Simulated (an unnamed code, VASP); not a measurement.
# TaS2: VASP beside the unnamed code, part 2 of 2

Wanted: the spread between two codes on one cell, functional and k mesh. The cell is taken from a series of runs on this material, whose earlier steps may have relaxed, scaled, displaced or heated it; both programs get it as it stands.

VASP 6.6.1 and the unnamed code.

So far: The starting structure; the unnamed code: zone-centre phonons, PBE with D3(BJ).

## Step 3: VASP: zone-centre phonons, PBE with D3(BJ)

Level of this step: PBE with D3(BJ); plane waves and PAW (Ta_pv, S) (VASP).

The same cell, functional, mesh and smearing now go to VASP, with its own data sets.

Lines of VASP's logs that name or quote its potential files are left out.

File INCAR:

```
SYSTEM = TaS2
PREC = Accurate
ENCUT = 500
EDIFF = 1E-08
NELM = 120
ISMEAR = 1
SIGMA = 0.2
LREAL = .FALSE.
ALGO = Normal
GGA = PE
IVDW = 12
NBANDS = 17
LASPH = .TRUE.
LORBIT = 11
LWAVE = .FALSE.
LCHARG = .FALSE.
ISIF = 2
IBRION = 6
NFREE = 2
POTIM = 0.015
NSW = 1
GGA_COMPAT = .FALSE.
KPAR = 2
```

File POSCAR:

```
TaS2
1.0
    3.3285593591      0.0000000000      0.0000000000
   -1.6642796796      2.8826169630      0.0000000000
    0.0000000000      0.0000000000      5.7875381325
Ta S
1 2
Direct
    0.0000000000      0.0000000000      0.0000000000
    0.3333333333      0.6666666667      0.2669237712
    0.6666666667      0.3333333333      0.7330762288
```

File KPOINTS:

```
Automatic mesh
0
Gamma
15 15 8
0 0 0
```

PAW data sets: Ta_pv and S (PBE family, release 64).

Run with:

```
mpirun -np 2 vasp_std
```

Numbers of over 12 decimals in the logs are rounded to 6 here.

Log:

```text
[banner, memory and clock lines left out]
running    2 mpi-ranks, on    1 nodes
 distrk:  each k-point on    1 cores,    2 groups
 distr:  one band on    1 cores,    1 groups

 POSCAR found type information on POSCAR TaS
 POSCAR found :  2 types and       3 ions
 LDA part: xc-table for (Slater+PW92), standard interpolation
 POSCAR, INCAR and KPOINTS ok, starting setup
 FFT: planning ... GRIDC
 FFT: planning ... GRID_SOFT
 FFT: planning ... GRID
 WAVECAR not read
 entering main loop
       N       E                     dE             d eps       ncg     rms          rms(c)
DAV:   1     0.148385895858E+03    0.14839E+03   -0.11396E+04  6528   0.119E+03
DAV:   2    -0.183698279752E+02   -0.16676E+03   -0.16411E+03  8383   0.298E+02
DAV:   3    -0.245541327916E+02   -0.61843E+01   -0.61451E+01  8785   0.552E+01
DAV:   4    -0.246188249419E+02   -0.64692E-01   -0.64631E-01  8715   0.620E+00
DAV:   5    -0.246199103859E+02   -0.10854E-02   -0.10853E-02  9013   0.775E-01    0.196E+01
DAV:   6    -0.232065280817E+02    0.14134E+01   -0.65527E+00  7687   0.157E+01    0.104E+01
DAV:   7    -0.230936797914E+02    0.11285E+00   -0.84868E-01  7523   0.527E+00    0.471E+00
DAV:   8    -0.230795702461E+02    0.14110E-01   -0.16789E-01  8821   0.266E+00    0.103E+00
DAV:   9    -0.230770188042E+02    0.25514E-02   -0.96803E-03  8068   0.717E-01    0.446E-01
DAV:  10    -0.230769091456E+02    0.10966E-03   -0.27207E-03  7952   0.329E-01    0.112E-01
DAV:  11    -0.230769170059E+02   -0.78603E-05   -0.21312E-04  7558   0.878E-02    0.355E-02
DAV:  12    -0.230769403455E+02   -0.23340E-04   -0.35455E-05  7948   0.447E-02    0.127E-02
DAV:  13    -0.230769404920E+02   -0.14655E-06   -0.77995E-06  8188   0.196E-02    0.770E-03
DAV:  14    -0.230769406007E+02   -0.10863E-06   -0.95299E-07  8046   0.639E-03    0.178E-03
DAV:  15    -0.230769405964E+02    0.43199E-08   -0.12348E-07  8669   0.246E-03    0.176E-03
DAV:  16    -0.230769406243E+02   -0.27943E-07   -0.10160E-08  5476   0.614E-04    0.945E-05
DAV:  17    -0.230769406162E+02    0.80790E-08   -0.85564E-10  3845   0.207E-04
   1 F= -.24354287E+02 E0= -.24354062E+02  d E =-.673426E-03
[... from here on, the cycles between the ionic steps are left out ...]
   2 F= -.24353273E+02 E0= -.24353054E+02  d E =-.657133E-03
   3 F= -.24353273E+02 E0= -.24353054E+02  d E =-.657134E-03
   4 F= -.24351536E+02 E0= -.24351306E+02  d E =-.688225E-03
   5 F= -.24351536E+02 E0= -.24351306E+02  d E =-.688216E-03
   6 F= -.24353561E+02 E0= -.24353338E+02  d E =-.671141E-03
   7 F= -.24353561E+02 E0= -.24353338E+02  d E =-.671151E-03
   8 F= -.24352754E+02 E0= -.24352547E+02  d E =-.621129E-03
 Finite differences progress:
  Degree of freedom:   4/  4
  Displacement:        1/  2
  Total:               7/  8
 bond charge predicted
       N       E                     dE             d eps       ncg     rms          rms(c)
DAV:   1    -0.230722960334E+02    0.28988E-02   -0.96939E-01  6532   0.479E+00    0.782E-01
DAV:   2    -0.230755387297E+02   -0.32427E-02   -0.39301E-02  8642   0.121E+00    0.272E-01
DAV:   3    -0.230754626847E+02    0.76045E-04   -0.52422E-04  8283   0.158E-01    0.182E-01
DAV:   4    -0.230754254309E+02    0.37254E-04   -0.20740E-04  8165   0.819E-02    0.574E-02
DAV:   5    -0.230754297263E+02   -0.42953E-05   -0.35804E-05  8376   0.355E-02    0.277E-02
DAV:   6    -0.230754292169E+02    0.50936E-06   -0.18902E-06  8054   0.871E-03    0.161E-02
DAV:   7    -0.230754285182E+02    0.69872E-06   -0.26518E-06  7199   0.847E-03    0.261E-03
DAV:   8    -0.230754285624E+02   -0.44197E-07   -0.33549E-07  8124   0.347E-03    0.203E-03
DAV:   9    -0.230754285503E+02    0.12051E-07   -0.75150E-09  4879   0.572E-04    0.139E-03
DAV:  10    -0.230754285454E+02    0.49538E-08   -0.95116E-09  4080   0.655E-04
   9 F= -.24352559E+02 E0= -.24352311E+02  d E =-.744027E-03
 Finite differences progress:
  Degree of freedom:   4/  4
  Displacement:        2/  2
  Total:               8/  8
```

OUTCAR, selected parts (step 3):

```text
ion  position               nearest neighbor table
   1  0.000  0.000  0.000-   2 2.47   3 2.47   3 2.47   2 2.47   3 2.47   2 2.47
   2  0.333  0.667  0.267-   1 2.47   1 2.47   1 2.47
   3  0.667  0.333  0.733-   1 2.47   1 2.47   1 2.47

  LATTYP: Found a hexagonal cell.
 ALAT       =     3.3285593591
 C/A-ratio  =     1.7387516664

 Subroutine GETGRP returns: Found 12 space group operations
 (whereof 12 operations were pure point group operations)

The static configuration has the point symmetry D_3d.

 Found    192 irreducible k-points:

   k-points           NKPTS =    192   k-points in BZ     NKDIM =    192   number of bands    NBANDS=     17

   dimension x,y,z NGX =    24 NGY =   24 NGZ =   42
   dimension x,y,z NGXF=    48 NGYF=   48 NGZF=   84

   ENCUT  =  500.0 eV  36.75 Ry    6.06 a.u.   6.07  6.07 10.55*2*pi/ulx,y,z

   NELECT =      23.0000    total number of electrons

 k-points in reciprocal lattice and weights: Automatic mesh
   0.00000000  0.00000000  0.00000000       0.001
   0.06666667  0.00000000  0.00000000       0.003
   0.13333333  0.00000000  0.00000000       0.003
   0.20000000  0.00000000  0.00000000       0.003
   0.26666667  0.00000000  0.00000000       0.003
   0.33333333  0.00000000  0.00000000       0.003
   0.40000000  0.00000000  0.00000000       0.003
   0.46666667 -0.00000000  0.00000000       0.003
   0.06666667  0.06666667  0.00000000       0.003
[...]
0.33333333  0.26666667  0.50000000       0.007
   0.33333333  0.33333333  0.50000000       0.001

 Edisp (eV)   -1.27756

 average (electrostatic) potential at core
       1 -37.7546       2 -86.0036       3 -85.9813

 E-fermi :   5.9598

 k-point     1 :       0.0000    0.0000    0.0000
  band No.  band energies     occupation
    ...
      8       2.1034      2.00000
      9       4.8200      2.00000
     10       5.3400      2.00011
     11       5.3400      2.00011
     12       5.9282      1.26385
     13       6.1374     -0.01848
     14       6.1374     -0.01848
     15       9.6779     -0.00000
     16       9.6779     -0.00000
     17      11.2335      0.00000

 k-point     2 :       0.0667    0.0000    0.0000
  band No.  band energies     occupation
    ...
      8       2.1388      2.00000
      9       4.7231      2.00000
     10       4.8564      2.00000
     11       5.0206      2.00000
     12       5.9424      1.14646
     13       6.3826     -0.01088
     14       6.4552     -0.00257
     15       9.5608     -0.00000
     16       9.6887     -0.00000
     17      11.6498      0.00000

 k-point     3 :       0.1333    0.0000    0.0000
  band No.  band energies     occupation
    ...
      8       2.2287      2.00000
      9       3.6744      2.00000
     10       4.5376      2.00000
     11       4.7864      2.00000
     12       5.8224      1.91054
     13       6.7107     -0.00000
     14       6.9268     -0.00000
     15       9.5532     -0.00000
     16       9.7652     -0.00000
     17      12.4226      0.00000

 Edisp (eV)   -1.27713

  Total       0.15851     0.15851     0.34559    -0.00000     0.00000     0.00000
  in kB       4.57339     4.57339     9.97090    -0.00000     0.00000     0.00000
  external pressure =        6.37 kB  Pullay stress =        0.00 kB

  energy-cutoff  :      500.00
  volume of cell :       55.53
      direct lattice vectors                 reciprocal lattice vectors
     3.328559359  0.000000000  0.000000000     0.300430274  0.173453500  0.000000000
    -1.664279680  2.882616963  0.000000000     0.000000000  0.346906999  0.000000000
     0.000000000  0.000000000  5.787538132     0.000000000  0.000000000  0.172785039

 POSITION                                       TOTAL-FORCE (eV/Angst)
 -----------------------------------------------------------------------------------
      0.00000      0.00000      0.00000         0.000000     -0.000000     -0.185248
     -0.00000      1.92174      1.52983        -0.000000     -0.000000      0.225799
      1.66428      0.96087      4.24271         0.000000      0.000000     -0.040550
 -----------------------------------------------------------------------------------
    total drift:                               -0.000000      0.000000     -0.000047

  FREE ENERGIE OF THE ION-ELECTRON SYSTEM (eV)
  ---------------------------------------------------
  free  energy   TOTEN  =       -24.3525591271 eV

  energy  without entropy=      -24.3518150996  energy(sigma->0) =      -24.35231112

 Eigenvectors and eigenvalues of the dynamical matrix
 ----------------------------------------------------

   1 f  =   11.296446 THz    70.977665 2PiTHz  376.808888 cm-1    46.718327 meV
             X         Y         Z           dx          dy          dz
      0.000000  0.000000  0.000000    -0.000000   -0.000000   -0.000000
     -0.000000  1.921745  1.544832    -0.000000   -0.000000   -0.707107
      1.664280  0.960872  4.242707     0.000000    0.000000    0.707107

   2 f  =   11.235127 THz    70.592382 2PiTHz  374.763481 cm-1    46.464729 meV
             X         Y         Z           dx          dy          dz
      0.000000  0.000000  0.000000    -0.000000    0.000000    0.511464
     -0.000000  1.921745  1.544832    -0.000000   -0.000000   -0.607620
      1.664280  0.960872  4.242707     0.000000    0.000000   -0.607620

   3 f  =    7.998677 THz    50.257173 2PiTHz  266.807161 cm-1    33.079857 meV
             X         Y         Z           dx          dy          dz
      0.000000  0.000000  0.000000     0.000000   -0.000000   -0.000000
     -0.000000  1.921745  1.544832     0.422341   -0.567123   -0.000000
      1.664280  0.960872  4.242707    -0.422341    0.567123   -0.000000

   4 f  =    7.998677 THz    50.257173 2PiTHz  266.807161 cm-1    33.079857 meV
             X         Y         Z           dx          dy          dz
      0.000000  0.000000  0.000000     0.000000   -0.000000    0.000000
     -0.000000  1.921745  1.544832     0.567123    0.422341   -0.000000
      1.664280  0.960872  4.242707    -0.567123   -0.422341    0.000000

   5 f  =    6.823225 THz    42.871590 2PiTHz  227.598304 cm-1    28.218581 meV
             X         Y         Z           dx          dy          dz
      0.000000  0.000000  0.000000     0.305560   -0.410294   -0.000000
     -0.000000  1.921745  1.544832    -0.362900    0.487288   -0.000000
      1.664280  0.960872  4.242707    -0.362900    0.487288   -0.000000

   6 f  =    6.823225 THz    42.871590 2PiTHz  227.598304 cm-1    28.218581 meV
             X         Y         Z           dx          dy          dz
      0.000000  0.000000  0.000000     0.410294    0.305560    0.000000
     -0.000000  1.921745  1.544832    -0.487288   -0.362900   -0.000000
      1.664280  0.960872  4.242707    -0.487288   -0.362900    0.000000

   7 f/i=    0.000239 THz     0.001502 2PiTHz    0.007975 cm-1     0.000989 meV
             X         Y         Z           dx          dy          dz
      0.000000  0.000000  0.000000    -0.174275    0.841379   -0.000000
     -0.000000  1.921745  1.544832    -0.073370    0.354219   -0.000000
      1.664280  0.960872  4.242707    -0.073370    0.354219   -0.000000

   8 f/i=    0.000239 THz     0.001502 2PiTHz    0.007975 cm-1     0.000989 meV
             X         Y         Z           dx          dy          dz
      0.000000  0.000000  0.000000    -0.841379   -0.174275    0.000000
     -0.000000  1.921745  1.544832    -0.354219   -0.073370    0.000000
      1.664280  0.960872  4.242707    -0.354219   -0.073370    0.000000

   9 f/i=    0.001052 THz     0.006607 2PiTHz    0.035075 cm-1     0.004349 meV
             X         Y         Z           dx          dy          dz
      0.000000  0.000000  0.000000    -0.000000    0.000000    0.859305
     -0.000000  1.921745  1.544832    -0.000000    0.000000    0.361660
      1.664280  0.960872  4.242707    -0.000000    0.000000    0.361660

 ELASTIC MODULI CONTR FROM IONIC RELAXATION (kBar)
 Direction    XX          YY          ZZ          XY          YZ          ZX
 --------------------------------------------------------------------------------
 XX        -622.9471   -309.4477   -905.9799      0.0000    395.6131     -0.0000
 YY        -309.4477   -622.9471   -905.9799      0.0000   -395.6131      0.0000
 ZZ        -905.9799   -905.9799  -1760.6268      0.0000      0.0000     -0.0000
 XY           0.0000      0.0000      0.0000   -156.7497      0.0000    395.6130
 YZ         395.6131   -395.6131      0.0000      0.0000   -998.4691      0.0000
 ZX          -0.0000      0.0000     -0.0000    395.6130      0.0000   -998.4684
 --------------------------------------------------------------------------------

 total charge
# of ion       s       p       d       tot
------------------------------------------
    1        0.307   6.221   2.295   8.823
    2        1.357   2.382   0.000   3.738
    3        1.357   2.382   0.000   3.738
--------------------------------------------------
tot          3.020  10.984   2.295  16.300

[... 3 further parts left out ...]
```

This run has no spin polarisation. Its electron count is odd, so without a moment it is a metal by construction. The last energy, forces, stress and levels in OUTCAR belong to the last displaced cell, not to the cell of POSCAR.

Levels, forces or a CONTCAR printed for this step are those of its last displaced cell, not of the structure at rest.

## Step 4: Side by side

Known differences besides the potentials themselves: the data sets hold 25 valence electrons in the unnamed code (on its PAW soft_1 files) and 23 in VASP; the cutoff is 420 eV in the unnamed code and 500 eV in VASP; the unnamed code takes the dispersion share of the force constants at frozen C6 weights, VASP differentiates the full forces; VASP uses finite displacements, the unnamed code perturbation theory. Total energies have different zeros and are not compared.

Compared:

```csv
quantity,unnamed code,VASP,difference
optical mode 1 to 2 (cm⁻¹),228.1,227.6,+0.21 %
optical mode 3 to 4 (cm⁻¹),266.4,266.8,-0.17 %
optical mode 5 (cm⁻¹),374.7,374.8,-0.02 %
optical mode 6 (cm⁻¹),375.8,376.8,-0.26 %
```

Modes are paired by rising frequency, not by their patterns, so a pair may set unlike modes beside each other; they are those without the splitting of longitudinal modes.

## Step 5: Results

| Item | Value |
| --- | --- |
| r.m.s. difference of the optical zone-centre modes, each program's sorted by frequency (zone-centre phonons, PBE with D3(BJ)) | 0.56 cm⁻¹ |

What this shows: The r.m.s. difference of the optical zone-centre modes, each program's sorted by frequency is 0.56 cm⁻¹ (zone-centre phonons, PBE with D3(BJ)). The data sets hold unlike numbers of valence electrons (25 in the unnamed code and 23 in VASP), so part of the differences may come from the potentials. Such differences can come from data sets, numerical settings and the points named under the comparisons, not from the functional's error against experiment.

[Lines on the potential files, build, host, timing and source positions are cut from VASP's logs without a mark.]

[Logs are printed without paths, hosts, clocks, repeated set-up lines and the standing remarks that a program may print on its own settings, such as how far it seeks lower states.]

[Hosts, paths, dates, database ids (printed as entryN), source tags and the programs' standing remarks are cut or masked in the printed files.]

[VASP runs that did not converge can be left out without a line of their own.]
